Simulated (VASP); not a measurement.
# Ta2O5 (Pmmm) in VASP: a series of runs, part 2 of 2

VASP 6.6.1. Earlier steps stand in the parts before.

### 4 Single point, PBEsol (11.45 Å³/atom)

This run uses another cell than the first one, of 11.45 Å³/atom.

INCAR reads:

```
PREC     = Accurate       # precision mode
ENCUT    = 700            # plane-wave cutoff, eV
EDIFF    = 1E-6           # SCF threshold, eV
ISMEAR   = 0              # smearing method
SIGMA    = 0.02           # smearing width, eV
LREAL    = False          # projectors in reciprocal space
LASPH    = True           # aspherical terms in the spheres
NELM     = 120            # most SCF steps
ALGO     = Normal         # electronic algorithm
ISIF     = 2              # what is computed and relaxed
LWAVE    = False          # write WAVECAR
LCHARG   = False          # write CHGCAR
GGA      = PS             # functional
NBANDS   = 37             # bands
GGA_COMPAT= False
```

KPOINTS reads:

```
Automatic mesh
0
Gamma
  10 10 6
```

POSCAR reads:

```
Ta2O5
1.0
    3.5819849136      0.0000000000      0.0000000000
    0.0000000000      3.7405278784      0.0000000000
    0.0000000000      0.0000000000      5.9841551551
Ta O
2 5
Direct
    0.5000000000      0.0000000000      0.5000000000
    0.0000000000      0.0000000000      0.0000000000
    0.0000000000      0.0000000000      0.3235179642
    0.0000000000      0.0000000000      0.6764820358
    0.5000000000      0.5000000000      0.5000000000
    0.5000000000      0.0000000000      0.0000000000
    0.0000000000      0.5000000000      0.0000000000
```

Potentials or basis: VASP PAW PBE potentials, release 64 (Ta_sv_GW, O).

Launch:

```
> cat potpaw_PBE.64/Ta_sv_GW/POTCAR potpaw_PBE.64/O/POTCAR > POTCAR
> mpirun -np 1 vasp_std > vasp.out
```

OUTCAR:

```text
PREC = Accurate
   ENCUT = 700
   EDIFF = 1E-6
   ISMEAR = 0
   LREAL = False
   LASPH = True
   NELM = 120
   ISIF = 2
   GGA = PS

 ion  position               nearest neighbor table
   1  0.500  0.000  0.500-   5 1.87   5 1.87   3 2.08   4 2.08   3 2.08   4 2.08
   2  0.000  0.000  0.000-   6 1.79   6 1.79   7 1.87   7 1.87   3 1.94   4 1.94
   3  0.000  0.000  0.324-   2 1.94   1 2.08   1 2.08
   4  0.000  0.000  0.676-   2 1.94   1 2.08   1 2.08
   5  0.500  0.500  0.500-   1 1.87   1 1.87
   6  0.500  0.000  0.000-   2 1.79   2 1.79
   7  0.000  0.500  0.000-   2 1.87   2 1.87

  LATTYP: Found a simple orthorhombic cell.
 ALAT       =     3.5819849136
 B/A-ratio  =     1.0442612039
 C/A-ratio  =     1.6706254491

  Lattice vectors:

 A1 = (   3.5819849136,   0.0000000000,   0.0000000000)
 A2 = (   0.0000000000,   3.7405278784,   0.0000000000)
 A3 = (   0.0000000000,   0.0000000000,   5.9841551551)

Analysis of symmetry for initial positions (statically):
=====================================================================
 Subroutine PRICEL returns:
 Original cell was already a primitive cell.

 Routine SETGRP: Setting up the symmetry group for a
 simple orthorhombic supercell.

 Subroutine GETGRP returns: Found  8 space group operations
 (whereof  8 operations were pure point group operations)
 out of a pool of  8 trial point group operations.

The static configuration has the point symmetry D_2h.

Analysis of symmetry for dynamics (positions and initial velocities):
=====================================================================
 Subroutine PRICEL returns:
 Original cell was already a primitive cell.

 Routine SETGRP: Setting up the symmetry group for a
 simple orthorhombic supercell.

 Subroutine GETGRP returns: Found  8 space group operations
[... 134 lines left out ...]
  volume/ion in A,a.u.               =      11.45        77.30
  Fermi-wavevector in a.u.,A,eV,Ry     =   1.452505  2.744837 28.705179  2.109771
  Thomas-Fermi vector in A             =   2.569879
   LORBIT       =      0    0 simple, 1 ext, 2 COOP (PROOUT), +10 PAW based schemes
   GGA     = PS    functional components
   LHFCALC =     F    Hartree Fock is set to
   AEXX    =    0.0000 exact exchange contribution
   IVDW    =     0    specifies the selected vdW correction
   LEPSILON=     F    determine dielectric tensor
   LRPA    =     F    only Hartree local field effects (RPA)
 non-spin polarized calculation
 Gauss-broadening in eV      SIGMA  =   0.02
  energy-cutoff  :      700.00
  volume of cell :       80.18
 maximum number of plane-waves:      3396
 NGX is ok and might be reduce to    32
   NGX = 15   NGY = 17   NGZ = 25

 number of electron      56.0000006 magnetization

 Free energy of the ion-electron system (eV)
  ---------------------------------------------------
  ext. energy  EPLUGINS =         0.00000000
  ---------------------------------------------------
  free energy    TOTEN  =       -72.96133516 eV

  energy without entropy =      -72.96133516  energy(sigma->0) =      -72.96133516

 E-fermi :   5.8660     XC(G=0): -11.5337

 val. band max:        5.5336325022   @ k =   0.5000   0.5000   0.0000
 cond. band min:       6.0051334248   @ k =   0.5000   0.0000   0.0000
 fundamental gap:      0.4715009226
 Fermi energy:         5.8659673409

 k-point     1 :       0.0000    0.0000    0.0000
  band No.  band energies     occupation
      1     -64.0183      2.00000
      2     -61.3690      2.00000
      3     -30.6343      2.00000
      4     -30.4710      2.00000
      5     -30.2576      2.00000
      6     -28.4743      2.00000
[... 949 lines left out ...]
     36      14.7676      0.00000
     37      15.0394      0.00000

 [... further k-points ...]

------------------------ aborting loop because EDIFF is reached ----------------------------------------

  FORCE on cell =-STRESS in cart. coord.  units (eV):
  Direction    XX          YY          ZZ          XY          YZ          ZX
  --------------------------------------------------------------------------------------
  -------------------------------------------------------------------------------------
  Total       18.2571504     18.2521437     17.8494010     -0.0000000      0.0000000      0.0000000
  in kB      364.8245722    364.7245259    356.6766962     -0.0000000      0.0000000      0.0000000
  external PRESSURE =     362.0752648 kB  Pullay stress =       0.0000000 kB

 VOLUME and BASIS-vectors are now :
 -----------------------------------------------------------------------------
  energy-cutoff  :      700.00
  volume of cell :       80.18
      direct lattice vectors                 reciprocal lattice vectors
     3.581984914  0.000000000  0.000000000     0.279174822  0.000000000  0.000000000
     0.000000000  3.740527878  0.000000000     0.000000000  0.267341945  0.000000000
     0.000000000  0.000000000  5.984155155     0.000000000  0.000000000  0.167107967

 POSITION                                       TOTAL-FORCE (eV/Angst)
 -----------------------------------------------------------------------------------
      1.79099      0.00000      2.99208         0.000000      0.000000      0.000000
      0.00000      0.00000      0.00000         0.000000      0.000000      0.000000
      0.00000      0.00000      1.93598         0.000000     -0.000000      0.060964
      0.00000      0.00000      4.04817        -0.000000      0.000000     -0.060964
      1.79099      1.87026      2.99208         0.000000      0.000000      0.000000
      1.79099      0.00000      0.00000         0.000000      0.000000      0.000000
      0.00000      1.87026      0.00000         0.000000      0.000000      0.000000
 -----------------------------------------------------------------------------------
    total drift:                                0.000000      0.000000      0.000000

  FREE ENERGIE OF THE ION-ELECTRON SYSTEM (eV)
  ---------------------------------------------------
  free  energy   TOTEN  =       -72.9613351578 eV

  energy  without entropy=      -72.9613351578  energy(sigma->0) =      -72.96133516
```

It took 5.8 min on 1 thread of AMD EPYC 9R45 (Zen 5), shared host; peak memory 0.59 GiB.

What came out:

```yaml
Free_energy: -72.9613 eV
Pressure: 36.2 GPa
Largest_force: 0.061 eV/Å
Band_gap_on_the_k_mesh: 0.47 eV (least direct gap 0.61 eV)
```

Forces on the atoms (eV/Å):
```
Ta   0.000  0.000  0.000
Ta   0.000  0.000  0.000
O    0.000  0.000  0.061
O    0.000  0.000 -0.061
O    0.000  0.000  0.000
O    0.000  0.000  0.000
O    0.000  0.000  0.000
```

Stress tensor (GPa, compression positive):
```
36.48  0.00  0.00
 0.00 36.47  0.00
 0.00  0.00 35.67
```

Caveat: the cell stands under pressure; the PAW data sets were made with another functional, which shifts forces and pressure a little; spin-orbit coupling is left out, which moves the levels of the heavy elements.

### 5 The runs side by side

| cell | gap on the mesh (eV) | pressure (GPa) | largest force (eV/Å) |
| --- | --- | --- | --- |
| a = 3.707, b = 3.909, c = 6.665 Å, 7 atoms, atomic positions A | 0.29 | -10.5 | 0.01 |
| a = 3.650, b = 3.831, c = 6.320 Å, 7 atoms, atomic positions B | 0.34 | 7.0 | 0.02 |
| a = 3.582, b = 3.741, c = 5.984 Å, 7 atoms, atomic positions C | 0.47 | 36.2 | 0.06 |

Alike in all rows: task single point; level PBEsol; potentials or basis VASP PAW PBE potentials, release 64 (Ta_sv_GW, O); no spin polarisation; k mesh 10 × 10 × 6; cutoff (eV) 700; smearing gaussian 0.02 eV.

Caveats: the PAW data sets were made with another functional, which shifts forces and pressure a little; spin-orbit coupling is left out, which moves the levels of the heavy elements; the cell stands under pressure (at least some runs); the cell stands under tension (at least some runs).

Total energies depend on the potentials used, so only differences within one code and one set of settings carry meaning.
